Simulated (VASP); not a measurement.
# EuTiO3: how numerical settings change the zone-centre modes, part 3 of 3

Aim: test the modes of EuTiO3 against the numerical settings. The starting structure is a measured crystal structure from the Crystallography Open Database.

VASP 6.6.1.

Results so far: reference T1u (3) 609.5 cm⁻¹; a 3×3×3 mesh T1u (3) 598.0 cm⁻¹.

### Step 4. Modes with a cutoff of 400 eV

Level of this step: LDA, DFT+U (Eu f 6 eV, Ti d 4 eV), spin-polarised from a ferromagnetic start; plane waves and PAW (Eu, Ti_sv, O) (VASP).

Against step 2 the input has ENCUT = 400.

INCAR

```
SYSTEM = EuTiO3
PREC = Accurate
ENCUT = 400
EDIFF = 1E-08
NELM = 150
ISMEAR = 0
SIGMA = 0.03
LREAL = .FALSE.
ALGO = Normal
GGA = CA
NBANDS = 37
ISPIN = 2
MAGMOM = 7 1 0 0 0
LDAU = .TRUE.
LDAUTYPE = 2
LDAUL = 3 2 -1
LDAUU = 6 4 0
LDAUJ = 0 0 0
LDAUPRINT = 1
LASPH = .TRUE.
LMAXMIX = 6
AMIX = 0.2
BMIX = 1E-04
AMIX_MAG = 0.8
BMIX_MAG = 1E-04
LORBIT = 11
LWAVE = .FALSE.
LCHARG = .FALSE.
KPAR = 8
IBRION = 6
NFREE = 2
POTIM = 0.015
NSW = 1
ISIF = 2
```

POSCAR

```
EuTiO3
1.0
    3.8830152061      0.0000000000      0.0000000000
    0.0000000000      3.8830152061      0.0000000000
    0.0000000000      0.0000000000      3.8830152061
Eu Ti O
1 1 3
Direct
    0.0000000000      0.0000000000      0.0000000000
    0.5000000000      0.5000000000      0.5000000000
    0.5000000000      0.0000000000      0.5000000000
    0.0000000000      0.5000000000      0.5000000000
    0.5000000000      0.5000000000      0.0000000000
```

KPOINTS

```
Automatic mesh
0
Gamma
6 6 6
0 0 0
```

Potentials, in the order of the species: Eu, Ti_sv and O (PBE family, release 64).

Launch:

```bash
$ mpirun -np 8 vasp_std
```

Output:

```text
[banner, memory and clock lines left out]
running    8 mpi-ranks, on    1 nodes
[...]
[... a notice as in an earlier step ...]

 [... a notice as in an earlier step ...]

 LDA part: xc-table for (Slater(with rela. corr.)+CA(PZ))
 , standard interpolation
 POSCAR, INCAR and KPOINTS ok, starting setup
[...]
entering main loop
       N       E                     dE             d eps       ncg     rms          rms(c)
DAV:   1     0.413348466050E+03    0.41335E+03   -0.17659E+04  4485   0.375E+03
DAV:   2     0.983527058941E+01   -0.40351E+03   -0.34933E+03  4187   0.618E+02
DAV:   3    -0.472767361183E+02   -0.57112E+02   -0.56012E+02  4486   0.168E+02
DAV:   4    -0.529039011841E+02   -0.56272E+01   -0.55946E+01  5491   0.397E+01
[...]
DAV:  21    -0.500647713207E+02   -0.20387E-06   -0.45729E-07  4712   0.772E-03    0.552E-03
DAV:  22    -0.500647713781E+02   -0.57386E-07   -0.99804E-08  4639   0.313E-03    0.153E-03
DAV:  23    -0.500647713820E+02   -0.38699E-08   -0.40971E-08  4213   0.160E-03
   1 F= -.50064771E+02 E0= -.50064771E+02  d E =-.227597E-19  mag=     7.0000
[... from here on, the cycles between the ionic steps are left out ...]
   2 F= -.50064459E+02 E0= -.50064459E+02  d E =-.240672E-19  mag=     7.0000
   3 F= -.50064459E+02 E0= -.50064459E+02  d E =-.236512E-19  mag=     7.0000
   4 F= -.50063618E+02 E0= -.50063618E+02  d E =-.193990E-19  mag=     7.0000
   5 F= -.50063618E+02 E0= -.50063618E+02  d E =-.228666E-19  mag=     7.0000
   6 F= -.50064360E+02 E0= -.50064360E+02  d E =-.235206E-19  mag=     7.0000
   7 F= -.50064360E+02 E0= -.50064360E+02  d E =-.622514E-19  mag=     7.0000
   8 F= -.50062733E+02 E0= -.50062733E+02  d E =-.124652E-18  mag=     7.0000
   9 F= -.50062733E+02 E0= -.50062733E+02  d E =-.168313E-18  mag=     7.0000
 Finite differences progress:
  Degree of freedom:   4/  4
  Displacement:        2/  2
  Total:               8/  8
```

It took 1.7 min on 8 MPI ranks of Intel Xeon 6975P-C (Granite Rapids), shared host; peak memory 3.2 GiB.

Parts of OUTCAR (step 4):

```text
  Total       -2.2055562     -2.1891346     -2.2055562      0.0000000      0.0000000     -0.0000000
  in kB      -60.3561372    -59.9067511    -60.3561372      0.0000000      0.0000000     -0.0000000
  external PRESSURE =     -60.2063419 kB  Pullay stress =       0.0000000 kB

 POSITION                                       TOTAL-FORCE (eV/Angst)
 -----------------------------------------------------------------------------------
      0.00000      0.00000      0.00000         0.000000     -0.014776     -0.000000
      1.94151      1.94151      1.94151         0.000000     -0.102993     -0.000000
      1.94151     -0.01500      1.94151        -0.000000      0.271742      0.000000
      0.00000      1.94151      1.94151         0.000000     -0.076986     -0.000000
      1.94151      1.94151      0.00000         0.000000     -0.076986     -0.000000
 -----------------------------------------------------------------------------------
    total drift:                                0.000000      0.000319     -0.000000

  FREE ENERGIE OF THE ION-ELECTRON SYSTEM (eV)
  ---------------------------------------------------
  free  energy   TOTEN  =       -50.0627330562 eV

  energy  without entropy=      -50.0627330562  energy(sigma->0) =      -50.06273306

 magnetization (x)
# of ion       s       p       d       f       tot
--------------------------------------------------
    1       -0.012  -0.093   0.032   6.800   6.727
    2        0.000   0.001   0.047   0.000   0.048
    3       -0.001  -0.017   0.000   0.000  -0.018
    4       -0.001  -0.017   0.000   0.000  -0.018
    5       -0.001  -0.017   0.000   0.000  -0.018
--------------------------------------------------
tot         -0.013  -0.144   0.079   6.800   6.722

[... 1 part as in an earlier step ...]

[... 2 further parts left out ...]
[key lines of the parts left out:]
E-fermi :   5.8526
```

With a cutoff of 400 eV the modes are T1u (3) 611.1, T1u (2) 258.5, T2u 217.2, T1u (1) 88.5 cm⁻¹; the largest shift is -4.6 cm⁻¹, in T1u (1), from the reference.

### Step 5. Modes with an 8×8×8 mesh

Against step 2 the input has an 8×8×8 mesh.

Edit INCAR of step 4 so:

```diff
@@ -2,3 +2,3 @@
 PREC = Accurate
-ENCUT = 400
+ENCUT = 520
 EDIFF = 1E-08
```

POSCAR is that of step 4.

KPOINTS

```
Automatic mesh
0
Gamma
8 8 8
0 0 0
```

Launch:

```bash
$ mpirun -np 8 vasp_std
```

Output:

```text
[... set-up lines as in an earlier step ...]
 entering main loop
       N       E                     dE             d eps       ncg     rms          rms(c)
DAV:   1     0.472479693003E+03    0.47248E+03   -0.20350E+04  7846   0.520E+03
DAV:   2     0.219401328311E+02   -0.45054E+03   -0.38343E+03  7540   0.765E+02
DAV:   3    -0.468641632598E+02   -0.68804E+02   -0.67408E+02  8234   0.196E+02
DAV:   4    -0.531656450159E+02   -0.63015E+01   -0.62677E+01 10023   0.457E+01
[...]
DAV:  22    -0.500644283677E+02   -0.21339E-07   -0.83114E-07  8992   0.103E-02    0.264E-03
DAV:  23    -0.500644283892E+02   -0.21478E-07   -0.14597E-07  9057   0.444E-03    0.811E-03
DAV:  24    -0.500644283955E+02   -0.63183E-08   -0.29256E-08  6078   0.276E-03
   1 F= -.50064428E+02 E0= -.50064428E+02  d E =-.113658E-18  mag=     7.0000
[... from here on, the cycles between the ionic steps are left out ...]
   2 F= -.50064106E+02 E0= -.50064106E+02  d E =-.115841E-18  mag=     7.0000
   3 F= -.50064106E+02 E0= -.50064106E+02  d E =-.115926E-18  mag=     7.0000
   4 F= -.50063254E+02 E0= -.50063254E+02  d E =-.818984E-19  mag=     7.0000
   5 F= -.50063254E+02 E0= -.50063254E+02  d E =-.818807E-19  mag=     7.0000
   6 F= -.50064022E+02 E0= -.50064022E+02  d E =-.110534E-18  mag=     7.0000
   7 F= -.50064022E+02 E0= -.50064022E+02  d E =-.111049E-18  mag=     7.0000
   8 F= -.50062393E+02 E0= -.50062393E+02  d E =-.871381E-19  mag=     7.0000
   9 F= -.50062393E+02 E0= -.50062393E+02  d E =-.870413E-19  mag=     7.0000
 Finite differences progress:
  Degree of freedom:   4/  4
  Displacement:        2/  2
  Total:               8/  8
```

The job ended after 4.2 min (8 MPI ranks; peak memory 6.1 GiB).

From OUTCAR (step 5):

```text
  Total        0.0025127      0.0188876      0.0025127      0.0000000      0.0000000     -0.0000000
  in kB        0.0687603      0.5168680      0.0687603      0.0000000      0.0000000     -0.0000000
  external PRESSURE =       0.2181295 kB  Pullay stress =       0.0000000 kB

 POSITION                                       TOTAL-FORCE (eV/Angst)
 -----------------------------------------------------------------------------------
      0.00000      0.00000      0.00000         0.000000     -0.014774      0.000000
      1.94151      1.94151      1.94151         0.000000     -0.105988      0.000000
      1.94151     -0.01500      1.94151        -0.000000      0.271408      0.000000
      0.00000      1.94151      1.94151         0.000000     -0.075323      0.000000
      1.94151      1.94151      0.00000         0.000000     -0.075323      0.000000
 -----------------------------------------------------------------------------------
    total drift:                               -0.000000      0.000411     -0.000000

  FREE ENERGIE OF THE ION-ELECTRON SYSTEM (eV)
  ---------------------------------------------------
  free  energy   TOTEN  =       -50.0623925809 eV

  energy  without entropy=      -50.0623925809  energy(sigma->0) =      -50.06239258

 magnetization (x)
# of ion       s       p       d       f       tot
--------------------------------------------------
    1       -0.012  -0.094   0.032   6.797   6.723
    2        0.000   0.001   0.047   0.000   0.048
    3       -0.001  -0.017   0.000   0.000  -0.018
    4       -0.001  -0.017   0.000   0.000  -0.018
    5       -0.001  -0.017   0.000   0.000  -0.018
--------------------------------------------------
tot         -0.013  -0.144   0.079   6.797   6.719

[... 1 part as in an earlier step ...]

[... 2 further parts left out ...]
[key lines of the parts left out:]
E-fermi :   5.8524
```

With an 8×8×8 mesh the modes are T1u (3) 609.8, T1u (2) 259.9, T2u 215.7, T1u (1) 93.6 cm⁻¹; the largest shift is +1.2 cm⁻¹, in T1u (2), from the reference.

### Step 6. The runs compared

```tsv
run	T1u (3)	T1u (2)	T2u	T1u (1)	core minutes
reference	609.5	258.7	215.0	93.1	18.9
a 3×3×3 mesh	598.0	190.5	163.2	20.7	4.67
a cutoff of 400 eV	611.1	258.5	217.2	88.5	13.7
an 8×8×8 mesh	609.8	259.9	215.7	93.6	33.7
```

Modes are in cm⁻¹, degenerate ones as one, matched between runs by symmetry and order. A number in brackets counts the listed modes of one symmetry from the lowest. The symmetry labels come from an automatic analysis and can be wrong where levels nearly coincide. Core minutes are wall time times ranks of the run shown, on a shared host.

### Step 7. What came out

```yaml
t1u_3_reference: 609.5 cm⁻¹
t1u_1_reference: 93.1 cm⁻¹
t1u_3_a_3x3x3_mesh: 598.0 cm⁻¹
t1u_1_a_3x3x3_mesh: 20.7 cm⁻¹
t1u_3_a_cutoff_of_400_ev: 611.1 cm⁻¹
t1u_1_a_cutoff_of_400_ev: 88.5 cm⁻¹
t1u_3_an_8x8x8_mesh: 609.8 cm⁻¹
t1u_1_an_8x8x8_mesh: 93.6 cm⁻¹
```

In words: The largest change comes with a 3×3×3 mesh: -72.4 cm⁻¹ in T1u (1). On finer settings the modes change by up to +1.2 cm⁻¹ in T1u (2) with an 8×8×8 mesh. Other changes move the modes by more: -72.4 cm⁻¹ in T1u (1) with a 3×3×3 mesh and -4.6 cm⁻¹ in T1u (1) with a cutoff of 400 eV. The frequencies are harmonic, and the splitting of polar modes by their long-range field is left out. Further runs on this material are not shown.

[Lines on the potential files, build, host, timing and source positions are cut from VASP's logs without a mark.]

[Logs are printed without paths, hosts, clocks, repeated set-up lines and the standing remarks that a program may print on its own settings, such as how far it seeks lower states.]

[Hosts, paths, dates, database ids (printed as entryN), source tags and the programs' standing remarks are cut or masked in the printed files.]
